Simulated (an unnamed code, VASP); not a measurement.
# Cross-check of HfS2 between VASP and the unnamed code, part 2 of 2

Wanted: the spread between two codes on one cell, functional and k mesh. The cell is taken from a series of runs on this material, whose earlier steps may have relaxed, scaled, displaced or heated it; both programs get it as it stands.

VASP 6.6.1 and the unnamed code.

So far: Set-up; the unnamed code: zone-centre phonons, PBE with D3(BJ).

## (3) VASP: zone-centre phonons, PBE with D3(BJ)

Level of this step: PBE with D3(BJ); plane waves and PAW (S, Hf_pv) (VASP).

The same cell, functional and mesh now go to VASP, with its own data sets.

Lines of VASP's logs that name or quote its potential files are left out.

INCAR

```
SYSTEM = HfS2
PREC = Accurate
ENCUT = 500
EDIFF = 1E-08
NELM = 120
ISMEAR = 0
SIGMA = 0.01
LREAL = .FALSE.
ALGO = Normal
GGA = PE
IVDW = 12
NBANDS = 17
LASPH = .TRUE.
LORBIT = 11
LWAVE = .FALSE.
LCHARG = .FALSE.
ISIF = 2
IBRION = 6
NFREE = 2
POTIM = 0.015
NSW = 1
GGA_COMPAT = .FALSE.
EFERMI = MIDGAP
KPAR = 2
```

POSCAR

```
HfS2
1.0
    3.6029620752      0.0000000000      0.0000000000
   -1.8014810376      3.1202566860      0.0000000000
    0.0000000000      0.0000000000      5.8834769269
S Hf
2 1
Direct
    0.6666666667      0.3333333333      0.7516344003
    0.3333333333      0.6666666667      0.2483655997
    0.0000000000      0.0000000000      0.0000000000
```

KPOINTS

```
Automatic mesh
0
Gamma
12 12 8
0 0 0
```

Potentials, in the order of the species: S and Hf_pv (PBE family, release 64).

Command:

```sh
> mpirun -np 2 vasp_std
```

Numbers of over 12 decimals in the logs are rounded to 6 here.

Log:

```text
[banner, memory and clock lines left out]
running    2 mpi-ranks, on    1 nodes
 distrk:  each k-point on    1 cores,    2 groups
 distr:  one band on    1 cores,    1 groups

 POSCAR found type information on POSCAR S Hf
 POSCAR found :  2 types and       3 ions
 LDA part: xc-table for (Slater+PW92), standard interpolation
 POSCAR, INCAR and KPOINTS ok, starting setup
 FFT: planning ... GRIDC
 FFT: planning ... GRID_SOFT
 FFT: planning ... GRID
 WAVECAR not read
 entering main loop
       N       E                     dE             d eps       ncg     rms          rms(c)
DAV:   1     0.916583550842E+02    0.91658E+02   -0.10886E+04  4462   0.112E+03
DAV:   2    -0.193908446963E+02   -0.11105E+03   -0.10797E+03  5841   0.239E+02
DAV:   3    -0.245930312430E+02   -0.52022E+01   -0.51858E+01  5984   0.460E+01
DAV:   4    -0.246545839842E+02   -0.61553E-01   -0.61521E-01  6213   0.578E+00
DAV:   5    -0.246558539928E+02   -0.12700E-02   -0.12698E-02  6234   0.769E-01    0.498E+01
DAV:   6    -0.229809155572E+02    0.16749E+01   -0.46936E+00  5137   0.105E+01    0.371E+01
DAV:   7    -0.229397147854E+02    0.41201E-01   -0.16468E+00  6115   0.746E+00    0.336E+00
DAV:   8    -0.228860634647E+02    0.53651E-01   -0.24299E-01  5412   0.287E+00    0.182E+00
DAV:   9    -0.228824576247E+02    0.36058E-02   -0.28732E-02  5854   0.100E+00    0.666E-01
DAV:  10    -0.228826026519E+02   -0.14503E-03   -0.30758E-03  5644   0.301E-01    0.337E-01
DAV:  11    -0.228826715857E+02   -0.68934E-04   -0.16511E-04  5985   0.874E-02    0.220E-01
DAV:  12    -0.228826611919E+02    0.10394E-04   -0.44642E-05  5521   0.360E-02    0.286E-02
DAV:  13    -0.228826633192E+02   -0.21273E-05   -0.59509E-06  5892   0.145E-02    0.573E-03
DAV:  14    -0.228826635368E+02   -0.21764E-06   -0.53582E-07  5908   0.443E-03    0.392E-03
DAV:  15    -0.228826635839E+02   -0.47036E-07   -0.38792E-08  6122   0.108E-03    0.165E-03
DAV:  16    -0.228826636174E+02   -0.33484E-07   -0.25515E-08  4958   0.891E-04    0.688E-04
DAV:  17    -0.228826636035E+02    0.13864E-07   -0.83598E-10  3504   0.166E-04    0.765E-04
DAV:  18    -0.228826636004E+02    0.31441E-08   -0.31150E-10  2747   0.963E-05
   1 F= -.23883766E+02 E0= -.23883766E+02  d E =0.000000E+00
[... from here on, the cycles between the ionic steps are left out ...]
   2 F= -.23883232E+02 E0= -.23883232E+02  d E =0.000000E+00
   3 F= -.23883232E+02 E0= -.23883232E+02  d E =0.000000E+00
   4 F= -.23883618E+02 E0= -.23883618E+02  d E =0.000000E+00
   5 F= -.23881570E+02 E0= -.23881570E+02  d E =0.000000E+00
   6 F= -.23883344E+02 E0= -.23883344E+02  d E =0.000000E+00
   7 F= -.23883344E+02 E0= -.23883344E+02  d E =0.000000E+00
   8 F= -.23881940E+02 E0= -.23881940E+02  d E =0.000000E+00
 Finite differences progress:
  Degree of freedom:   4/  4
  Displacement:        1/  2
  Total:               7/  8
 bond charge predicted
       N       E                     dE             d eps       ncg     rms          rms(c)
DAV:   1    -0.228681730311E+02    0.12663E-01   -0.25980E+00  4466   0.124E+01    0.962E-01
DAV:   2    -0.228809093154E+02   -0.12736E-01   -0.15012E-01  5420   0.268E+00    0.429E-01
DAV:   3    -0.228809431101E+02   -0.33795E-04   -0.22794E-03  5929   0.395E-01    0.240E-01
DAV:   4    -0.228808455565E+02    0.97554E-04   -0.32228E-04  6233   0.105E-01    0.134E-01
DAV:   5    -0.228808332314E+02    0.12325E-04   -0.11055E-04  5622   0.742E-02    0.697E-02
DAV:   6    -0.228808349422E+02   -0.17108E-05   -0.92923E-06  6129   0.217E-02    0.397E-02
DAV:   7    -0.228808359892E+02   -0.10470E-05   -0.10227E-05  4864   0.164E-02    0.162E-02
DAV:   8    -0.228808356030E+02    0.38613E-06   -0.14027E-06  4966   0.674E-03    0.819E-03
DAV:   9    -0.228808356139E+02   -0.10872E-07   -0.33696E-07  5595   0.304E-03    0.278E-03
DAV:  10    -0.228808356236E+02   -0.97209E-08   -0.11389E-08  3924   0.702E-04
   9 F= -.23881940E+02 E0= -.23881940E+02  d E =0.000000E+00
 Finite differences progress:
  Degree of freedom:   4/  4
  Displacement:        2/  2
  Total:               8/  8
```

Parts of OUTCAR (step 3):

```text
ion  position               nearest neighbor table
   1  0.667  0.333  0.752-   3 2.54   3 2.54   3 2.54
   2  0.333  0.667  0.248-   3 2.54   3 2.54   3 2.54
   3  0.000  0.000  0.000-   1 2.54   2 2.54   1 2.54   2 2.54   1 2.54   2 2.54

  LATTYP: Found a hexagonal cell.
 ALAT       =     3.6029620752
 C/A-ratio  =     1.6329555527

 Subroutine GETGRP returns: Found 12 space group operations
 (whereof 12 operations were pure point group operations)

The static configuration has the point symmetry D_3d.

 Found    131 irreducible k-points:

   k-points           NKPTS =    131   k-points in BZ     NKDIM =    131   number of bands    NBANDS=     17

   dimension x,y,z NGX =    28 NGY =   28 NGZ =   48
   dimension x,y,z NGXF=    56 NGYF=   56 NGZF=   96

   ENCUT  =  500.0 eV  36.75 Ry    6.06 a.u.   6.57  6.57 10.73*2*pi/ulx,y,z

   NELECT =      22.0000    total number of electrons

 k-points in reciprocal lattice and weights: Automatic mesh
   0.00000000  0.00000000  0.00000000       0.001
   0.08333333  0.00000000  0.00000000       0.005
   0.16666667  0.00000000  0.00000000       0.005
   0.25000000  0.00000000  0.00000000       0.005
   0.33333333  0.00000000  0.00000000       0.005
   0.41666667 -0.00000000  0.00000000       0.005
   0.50000000  0.00000000  0.00000000       0.003
   0.08333333  0.08333333  0.00000000       0.005
   0.16666667  0.08333333  0.00000000       0.010
[...]
0.33333333  0.25000000  0.50000000       0.010
   0.33333333  0.33333333  0.50000000       0.002

 Edisp (eV)   -1.00110

 average (electrostatic) potential at core
       1 -87.1395       2 -87.0695       3 -39.0982

 E-fermi :   3.9082

 k-point     1 :       0.0000    0.0000    0.0000
  band No.  band energies     occupation
    ...
      7       0.6919      2.00000
      8       0.6919      2.00000
      9       3.3634      2.00000
     10       3.3634      2.00000
     11       3.4084      2.00000
     12       5.4117      0.00000
     13       5.4117      0.00000
     14       5.9309      0.00000
     15       8.7620      0.00000
     16       8.7620      0.00000
    ...

 k-point     2 :       0.0833    0.0000    0.0000
  band No.  band energies     occupation
    ...
      7       0.5829      2.00000
      8       0.7343      2.00000
      9       2.8231      2.00000
     10       3.1530      2.00000
     11       3.4220      2.00000
     12       5.4309      0.00000
     13       5.6601      0.00000
     14       6.0591      0.00000
     15       8.4684      0.00000
     16       8.7534      0.00000
    ...

 k-point     3 :       0.1667    0.0000    0.0000
  band No.  band energies     occupation
    ...
      7       0.3606      2.00000
      8       0.8405      2.00000
      9       1.7533      2.00000
     10       2.7468      2.00000
     11       3.3022      2.00000
     12       5.2536      0.00000
     13       6.1592      0.00000
     14       6.4043      0.00000
     15       8.4815      0.00000
     16       8.8130      0.00000
    ...

 Edisp (eV)   -1.00110

  Total      -0.25250    -0.25250    -0.51629     0.00000     0.00000    -0.00000
  in kB      -6.11634    -6.11634   -12.50606     0.00000     0.00000    -0.00000
  external pressure =       -8.25 kB  Pullay stress =        0.00 kB

  energy-cutoff  :      500.00
  volume of cell :       66.14
      direct lattice vectors                 reciprocal lattice vectors
     3.602962075  0.000000000  0.000000000     0.277549410  0.160243227  0.000000000
    -1.801481038  3.120256686  0.000000000     0.000000000  0.320486454  0.000000000
     0.000000000  0.000000000  5.883476927     0.000000000  0.000000000  0.169967523

 POSITION                                       TOTAL-FORCE (eV/Angst)
 -----------------------------------------------------------------------------------
      1.80148      1.04009      4.42222        -0.000000      0.000000     -0.054421
     -0.00000      2.08017      1.46125         0.000000      0.000000     -0.189102
      0.00000      0.00000     -0.01500        -0.000000     -0.000000      0.243524
 -----------------------------------------------------------------------------------
    total drift:                                0.000001     -0.000000      0.000250

  FREE ENERGIE OF THE ION-ELECTRON SYSTEM (eV)
  ---------------------------------------------------
  free  energy   TOTEN  =       -23.8819403106 eV

  energy  without entropy=      -23.8819403106  energy(sigma->0) =      -23.88194031

 Eigenvectors and eigenvalues of the dynamical matrix
 ----------------------------------------------------

   1 f  =    9.850873 THz    61.894862 2PiTHz  328.589760 cm-1    40.739920 meV
             X         Y         Z           dx          dy          dz
      1.801481  1.040086  4.422224    -0.000000    0.000000    0.707107
     -0.000000  2.080171  1.461253     0.000000    0.000000   -0.707107
      0.000000  0.000000  0.000000    -0.000000    0.000000    0.000000

   2 f  =    9.167503 THz    57.601120 2PiTHz  305.794982 cm-1    37.913729 meV
             X         Y         Z           dx          dy          dz
      1.801481  1.040086  4.422224    -0.000000    0.000000    0.606441
     -0.000000  2.080171  1.461253    -0.000000    0.000000    0.606441
      0.000000  0.000000  0.000000     0.000000    0.000000   -0.514255

   3 f  =    7.626443 THz    47.918356 2PiTHz  254.390763 cm-1    31.540421 meV
             X         Y         Z           dx          dy          dz
      1.801481  1.040086  4.422224    -0.000000   -0.707107    0.000000
     -0.000000  2.080171  1.461253    -0.000000    0.707107   -0.000000
      0.000000  0.000000  0.000000     0.000000    0.000000    0.000000

   4 f  =    7.626443 THz    47.918356 2PiTHz  254.390763 cm-1    31.540421 meV
             X         Y         Z           dx          dy          dz
      1.801481  1.040086  4.422224     0.707107    0.000000    0.000000
     -0.000000  2.080171  1.461253    -0.707107   -0.000000   -0.000000
      0.000000  0.000000  0.000000     0.000000    0.000000    0.000000

   5 f  =    4.408102 THz    27.696923 2PiTHz  147.038464 cm-1    18.230438 meV
             X         Y         Z           dx          dy          dz
      1.801481  1.040086  4.422224     0.000046    0.606288   -0.000000
     -0.000000  2.080171  1.461253     0.000046    0.606288    0.000000
      0.000000  0.000000  0.000000    -0.000039   -0.514617    0.000000

   6 f  =    4.408102 THz    27.696923 2PiTHz  147.038464 cm-1    18.230438 meV
             X         Y         Z           dx          dy          dz
      1.801481  1.040086  4.422224    -0.606288    0.000046    0.000000
     -0.000000  2.080171  1.461253    -0.606288    0.000046   -0.000000
      0.000000  0.000000  0.000000     0.514617   -0.000039    0.000000

   7 f/i=    0.001345 THz     0.008449 2PiTHz    0.044856 cm-1     0.005561 meV
             X         Y         Z           dx          dy          dz
      1.801481  1.040086  4.422224     0.000000   -0.000000   -0.363633
     -0.000000  2.080171  1.461253     0.000000   -0.000000   -0.363633
      0.000000  0.000000  0.000000     0.000000    0.000000   -0.857637

   8 f/i=    0.002507 THz     0.015751 2PiTHz    0.083619 cm-1     0.010367 meV
             X         Y         Z           dx          dy          dz
      1.801481  1.040086  4.422224    -0.257308    0.257308    0.000000
     -0.000000  2.080171  1.461253    -0.257308    0.257308    0.000000
      0.000000  0.000000  0.000000    -0.606288    0.606288    0.000000

   9 f/i=    0.002507 THz     0.015751 2PiTHz    0.083619 cm-1     0.010367 meV
             X         Y         Z           dx          dy          dz
      1.801481  1.040086  4.422224    -0.257308   -0.257308    0.000000
     -0.000000  2.080171  1.461253    -0.257308   -0.257308   -0.000000
      0.000000  0.000000  0.000000    -0.606288   -0.606288    0.000000

 ELASTIC MODULI CONTR FROM IONIC RELAXATION (kBar)
 Direction    XX          YY          ZZ          XY          YZ          ZX
 --------------------------------------------------------------------------------
 XX        -452.3958   -297.7040   -631.9609     -0.0000    237.6205      0.0000
 YY        -297.7040   -452.3958   -631.9609     -0.0000   -237.6205      0.0000
 ZZ        -631.9609   -631.9609  -1064.8573     -0.0000      0.0000      0.0000
 XY          -0.0000     -0.0000     -0.0000    -77.3459     -0.0000    237.6203
 YZ         237.6205   -237.6205      0.0000     -0.0000   -730.0133      0.0000
 ZX           0.0000      0.0000      0.0000    237.6203      0.0000   -730.0119
 --------------------------------------------------------------------------------

 total charge
# of ion       s       p       d       tot
------------------------------------------
    1        1.343   2.428   0.000   3.771
    2        1.343   2.428   0.000   3.771
    3        0.311   6.532   1.446   8.289
--------------------------------------------------
tot          2.998  11.388   1.446  15.831

[... 3 further parts left out ...]
```

CONTCAR:

```
HfS2
   1.00000000000000
     3.6029620751999998    0.0000000000000000    0.0000000000000000
    -1.8014810375999999    3.1202566859999998    0.0000000000000000
     0.0000000000000000    0.0000000000000000    5.8834769269000002
  S               Hf
     2     1
Direct
     0.6666666667000030    0.3333333332999970    0.7516344002999986
     0.3333333332999970    0.6666666667000030    0.2483655997000014
     0.0000000000000000    0.0000000000000000   -0.0025495128452732
```

Levels, forces or a CONTCAR printed for this step are those of its last displaced cell, not of the structure at rest.

## (4) Differences

Known differences besides the potentials themselves: fixed occupations in the unnamed code, narrow Gaussian smearing in VASP; the data sets hold 38 valence electrons in the unnamed code (on its PAW soft_1 files) and 22 in VASP; the cutoff is 420 eV in the unnamed code and 500 eV in VASP; the unnamed code takes the dispersion share of the force constants at frozen C6 weights, VASP differentiates the full forces; VASP uses finite displacements, the unnamed code perturbation theory. Total energies have different zeros and are not compared.

Both answers:

```csv
quantity,unnamed code,VASP,difference
optical mode 1 to 2 (cm⁻¹),149.2,147.0,+1.45 %
optical mode 3 to 4 (cm⁻¹),255.3,254.4,+0.35 %
optical mode 5 (cm⁻¹),305.4,305.8,-0.12 %
optical mode 6 (cm⁻¹),328.5,328.6,-0.02 %
```

Modes are paired by rising frequency, not by their patterns, so a pair may set unlike modes beside each other; they are those without the splitting of longitudinal modes.

## (5) Results

| Property | Result |
| --- | --- |
| r.m.s. difference of the optical zone-centre modes, each program's sorted by frequency (zone-centre phonons, PBE with D3(BJ)) | 1.3 cm⁻¹ |
| difference in optical mode 1 to 2 (zone-centre phonons, PBE with D3(BJ)) | +1.4 % |

In words: The r.m.s. difference of the optical zone-centre modes, each program's sorted by frequency is 1.3 cm⁻¹ (zone-centre phonons, PBE with D3(BJ)). The data sets hold unlike numbers of valence electrons (38 in the unnamed code and 22 in VASP), so part of the differences may come from the potentials. Among the rows given in per cent, the largest difference of the zone-centre phonons, PBE with D3(BJ) pair is in optical mode 1 to 2, +1.4 %. How closely two codes agree says nothing of how well the functional describes the real material.

[Lines on the potential files, build, host, timing and source positions are cut from VASP's logs without a mark.]

[Logs are printed without paths, hosts, clocks, repeated set-up lines and the standing remarks that a program may print on its own settings, such as how far it seeks lower states.]

[Hosts, paths, dates, database ids (printed as entryN), source tags and the programs' standing remarks are cut or masked in the printed files.]

[VASP runs that did not converge can be left out without a line of their own.]
